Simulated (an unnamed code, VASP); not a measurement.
# Cross-check of MnS (rock-salt MnS, displaced supercell) between VASP and the unnamed code, part 2 of 2

Wanted: the spread between two codes on one cell, functional and k mesh.  The cell is taken from a series of runs on this material, whose earlier steps may have relaxed or scaled it; both programs get it as it stands.

VASP 6.6.1 and the unnamed code.

So far: Set-up; the unnamed code: single point, RPBE.

## (3) VASP: single point, RPBE

Level of this step: RPBE, spin-polarised from a ferrimagnetic start; plane waves and PAW (Mn_pv, S) (VASP).

The same cell, functional, mesh and smearing now go to VASP, with its own data sets and cutoff.

Lines of VASP's logs that name or quote its potential files are left out.

File INCAR:

```
SYSTEM = MnS
PREC = Accurate
ENCUT = 400
EDIFF = 1E-05
NELM = 200
ISMEAR = 0
SIGMA = 0.025
LREAL = Auto
ALGO = All
GGA = RP
NBANDS = 352
ISPIN = 2
MAGMOM = -4.04 3.94 -4.05 -4.03 3.94 -4.05 -4.08 -4.12 -4.13 4.08 4.13 -3.96 -4.14 4.12 4.04 3.95 3.94 3.93 4.09 -3.95 -4.09 -4.02 4.05 3.95 -4.09 4.07 4.07 -4.07 -4.17 4.11 -3.95 -4.08 -0.03 -0.03 0 -0.03 -0.05 -0.06 0.01 -0.01 -0 0.03 -0 0 -0.01 0.03 -0.02 0.02 0.02 0.03 -0 -0.01 0.02 -0.03 0.01 -0.04 -0.04 0.03 -0 0.02 -0.04 -0 -0.03 -0.01
LASPH = .TRUE.
LMAXMIX = 4
LORBIT = 11
LWAVE = .FALSE.
LCHARG = .FALSE.
NCORE = 8
ISIF = 2
```

File POSCAR:

```
MnS
1.0
   10.3138200000      0.0000000000      0.0000000000
    0.0000000000     10.3138200000      0.0000000000
    0.0000000000      0.0000000000     10.4180000000
Mn S
32 32
Direct
    0.0007700000      0.9946100000      0.0053600000
    0.9992700000      0.2478700000      0.2472200000
    0.2502900000      0.9969400000      0.2523700000
    0.2507100000      0.2507900000      0.0044600000
    0.9931800000      0.0004900000      0.5012700000
    0.9960900000      0.2479100000      0.7498400000
    0.2471900000      0.9995300000      0.7530700000
    0.2526100000      0.2510200000      0.5008100000
    0.9957100000      0.4956600000      0.0033800000
    0.9992800000      0.7496700000      0.2508500000
    0.2489300000      0.5033700000      0.2484700000
    0.2489500000      0.7517900000      0.9983700000
    0.9979200000      0.5019000000      0.5035100000
    0.0036900000      0.7483100000      0.7504700000
    0.2512800000      0.5020500000      0.7488000000
    0.2510800000      0.7489200000      0.4970600000
    0.5000600000      0.9978300000      0.9993900000
    0.4972800000      0.2474200000      0.2533600000
    0.7511100000      0.0056700000      0.2532600000
    0.7525400000      0.2521800000      0.9991900000
    0.5013000000      0.9970200000      0.4994300000
    0.4983000000      0.2521000000      0.7570500000
    0.7561500000      0.9983400000      0.7519100000
    0.7524600000      0.2521600000      0.4954000000
    0.5052500000      0.4980300000      0.0014700000
    0.4981400000      0.7519900000      0.2540300000
    0.7490100000      0.4944200000      0.2539700000
    0.7421800000      0.7546000000      0.9996800000
    0.5035900000      0.4945900000      0.5002300000
    0.5009500000      0.7527800000      0.7527400000
    0.7450000000      0.5023100000      0.7476200000
    0.7437200000      0.7479600000      0.5024600000
    0.2496800000      0.0062100000      0.0005900000
    0.2477200000      0.2488400000      0.2502200000
    0.9945800000      0.9998800000      0.2501900000
    0.9982300000      0.2494700000      0.0060500000
    0.2533300000      0.0017200000      0.4971300000
    0.2497200000      0.2507500000      0.7457900000
    0.9953800000      0.9978900000      0.7514400000
    0.0021100000      0.2496400000      0.5002300000
    0.2499200000      0.5030300000      0.9992600000
    0.2460200000      0.7515200000      0.2507400000
    0.9989300000      0.5005600000      0.2513400000
    0.0010500000      0.7507200000      0.0035600000
    0.2576800000      0.4991000000      0.5049000000
    0.2491700000      0.7466600000      0.7491800000
    0.0066400000      0.5023500000      0.7457400000
    0.0013400000      0.7499100000      0.5041600000
    0.7447700000      0.0028100000      0.0005000000
    0.7422800000      0.2495100000      0.2500400000
    0.5035900000      0.9959200000      0.2523000000
    0.4978700000      0.2499500000      0.9957800000
    0.7507200000      0.9963800000      0.5018000000
    0.7516300000      0.2515300000      0.7520900000
    0.4993900000      0.9974800000      0.7554100000
    0.5035600000      0.2521700000      0.4986000000
    0.7542900000      0.4989500000      0.9963800000
    0.7470400000      0.7493700000      0.2511700000
    0.5003400000      0.4968300000      0.2512500000
    0.4940400000      0.7445400000      0.0003000000
    0.7478000000      0.5014700000      0.4948400000
    0.7486300000      0.7500700000      0.7550900000
    0.5017500000      0.5001900000      0.7529300000
    0.4996700000      0.7508700000      0.5030400000
```

File KPOINTS:

```
Automatic mesh
0
Gamma
1 1 1
0 0 0
```

The projector-augmented-wave data sets are Mn_pv and S (PBE family, release 64).

Started as:

```console
> mpirun -np 8 vasp_gam
```

Numbers of over 12 decimals in the logs are rounded to 6 here.

The program printed:

```text
[banner, memory and clock lines left out]
running    8 mpi-ranks, on    1 nodes
[...]
|                                                                             |
|           W    W    AA    RRRRR   N    N  II  N    N   GGGG   !!!           |
|           W    W   A  A   R    R  NN   N  II  NN   N  G    G  !!!           |
|           W    W  A    A  R    R  N N  N  II  N N  N  G       !!!           |
|           W WW W  AAAAAA  RRRRR   N  N N  II  N  N N  G  GGG   !            |
|           WW  WW  A    A  R   R   N   NN  II  N   NN  G    G                |
|           W    W  A    A  R    R  N    N  II  N    N   GGGG   !!!           |
|                                                                             |
|     For optimal performance we recommend to set                             |
|       NCORE = 2 up to number-of-cores-per-socket                            |
|     NCORE specifies how many cores store one orbital (NPAR=cpu/NCORE).      |
|     This setting can greatly improve the performance of VASP for DFT.       |
[...]
gam= 0.836 trial= 0.291  step=  0.2079 mean=  0.2914
CGA:  32    -0.434954808714E+03   -0.42145E-04   -0.42539E-04   352   0.249E-03   0.660E-05
 gam= 0.639 g(H,U,f)=  0.147E-03 0.549E-04 0.464E-04 ort(H,U,f) = 0.750E-04-0.206E-04-0.477E-04
 gam= 0.639 trial= 0.283  step=  0.2929 mean=  0.2830
CGA:  33    -0.434954845746E+03   -0.37032E-04   -0.37033E-04   352   0.139E-03   0.642E-06
 gam= 0.560 g(H,U,f)=  0.929E-04 0.344E-04 0.118E-04 ort(H,U,f) = 0.126E-04-0.213E-05-0.978E-05
 gam= 0.560 trial= 0.284  step=  0.3326 mean=  0.2840
CGA:  34    -0.434954868817E+03   -0.23071E-04   -0.23206E-04   352   0.976E-04  -0.558E-05
 gam= 0.702 g(H,U,f)=  0.618E-04 0.209E-04 0.149E-04 ort(H,U,f) = 0.452E-05-0.300E-05-0.710E-05
 gam= 0.702 trial= 0.289  step=  0.2876 mean=  0.2889
CGA:  35    -0.434954882297E+03   -0.13480E-04   -0.13478E-04   352   0.722E-04  -0.368E-05
 gam= 0.740 g(H,U,f)=  0.381E-04 0.152E-04 0.189E-04 ort(H,U,f) = 0.272E-05 0.302E-05-0.942E-05
 gam= 0.740 trial= 0.289  step=  0.1960 mean=  0.2888
CGA:  36    -0.434954889282E+03   -0.69854E-05   -0.68114E-05   352   0.397E-04  -0.398E-05
 gam= 0.549 g(H,U,f)=  0.246E-04 0.790E-05 0.723E-05 ort(H,U,f) = 0.558E-05-0.171E-05-0.785E-05
 gam= 0.549 trial= 0.279  step=  0.3206 mean=  0.2795
 final diagonalization occupied
   1 F= -.43495489E+03 E0= -.43494945E+03  d E =-.108875E-01  mag=    -9.6283
```

Hardware: 8 MPI ranks of Intel Xeon 6975P-C (Granite Rapids), shared host.

OUTCAR, selected parts (step 3):

```text
  FREE ENERGIE OF THE ION-ELECTRON SYSTEM (eV)
  ---------------------------------------------------
  free  energy   TOTEN  =      -434.9548892822 eV

  energy  without entropy=     -434.9440017835  energy(sigma->0) =     -434.94944553

 magnetization (x)
# of ion       s       p       d       tot
------------------------------------------
    1       -0.032  -0.026  -4.074  -4.132
    2        0.039   0.024   3.961   4.024
    3       -0.025  -0.025  -4.076  -4.125
    4       -0.055  -0.026  -4.038  -4.119
    5        0.010   0.025   3.994   4.030
    6       -0.030  -0.026  -4.075  -4.132
    7       -0.025  -0.025  -4.085  -4.135
    8       -0.032  -0.027  -4.133  -4.192
    9       -0.055  -0.026  -4.158  -4.238
   10        0.053   0.025   4.080   4.157
   11        0.043   0.025   4.130   4.197
   12       -0.044  -0.025  -3.972  -4.041
   13       -0.041  -0.025  -4.161  -4.226
[...]
--------------------------------------------------
tot         -0.203  -0.164  -8.601  -8.967
```

The gap is under twice the smearing width, so the edge states are partly filled and the run can't tell a small gap from a semimetal.

## (4) Differences

Known differences besides the PAW data sets themselves: VASP starts from the moments at which the unnamed code ended; the data sets hold 672 valence electrons in the unnamed code (default PAW (the set named soft_2) files) and 608 in VASP; the cutoff is 420 eV in the unnamed code and 400 eV in VASP (PREC = Accurate, projectors in real space); the unnamed code makes its cores anew for this functional, VASP keeps those of its PBE data sets; site moments are counted in spheres of each program's own size. Total energies have different zeros and are not compared.

The two programs side by side:

```tsv
quantity	unnamed code	VASP	difference
pressure (GPa)	-0.20	-0.80	+0.61
total moment (μB)	-9.63	-9.63	0.00
moment on Mn29 (μB)	-4.17	-4.28	+0.10
moment on Mn9 (μB)	-4.13	-4.24	+0.11
moment on Mn13 (μB)	-4.14	-4.23	+0.09
moment on Mn14 (μB)	4.12	4.21	-0.08
moment on Mn11 (μB)	4.13	4.20	-0.07
moment on Mn30 (μB)	4.11	4.20	-0.08
moment on Mn8 (μB)	-4.12	-4.19	+0.07
moment on Mn19 (μB)	4.09	4.18	-0.09
```

Forces on 10 of the 64 atoms, picked by the larger force of the two programs (eV/Å; atoms numbered as in POSCAR):

```tsv
atom	unnamed code x, y, z	VASP x, y, z
Mn5	0.447, 0.059, 0.042	0.449, 0.057, 0.043
Mn24	-0.096, -0.001, 0.442	-0.094, -0.002, 0.444
Mn27	0.034, 0.345, -0.250	0.034, 0.350, -0.259
S36	0.058, -0.202, -0.418	0.058, -0.205, -0.421
S39	0.420, 0.128, -0.052	0.422, 0.127, -0.048
S45	-0.201, 0.221, -0.290	-0.204, 0.222, -0.294
S47	-0.482, -0.214, 0.171	-0.485, -0.215, 0.178
S51	-0.293, 0.239, -0.237	-0.294, 0.240, -0.240
S56	0.063, -0.331, 0.255	0.063, -0.334, 0.257
S61	0.114, -0.126, 0.454	0.116, -0.125, 0.456
```

The forces differ by 2.5 meV/Å r.m.s., which is 1.4 % of the r.m.s. force of 0.18 eV/Å (both taken over all components).

## (5) Results

- r.m.s. force difference (single point, RPBE): 2.5 meV/Å
- difference in pressure (single point, RPBE): 0.61 GPa

What this shows: The difference in pressure is 0.61 GPa (single point, RPBE), within the 1 GPa picked in this series as the mark of a large difference. Differences of this kind measure data sets and numerical settings, not the functional's error against experiment.

[Lines on the potential files, build, host, timing and source positions are cut from VASP's logs without a mark.]

[Logs are printed without paths, hosts, clocks, repeated set-up lines and the standing remarks that a program may print on its own settings, such as how far it seeks lower states.]

[Hosts, paths, dates, database ids (printed as entryN), source tags and the programs' standing remarks are cut or masked in the printed files.]
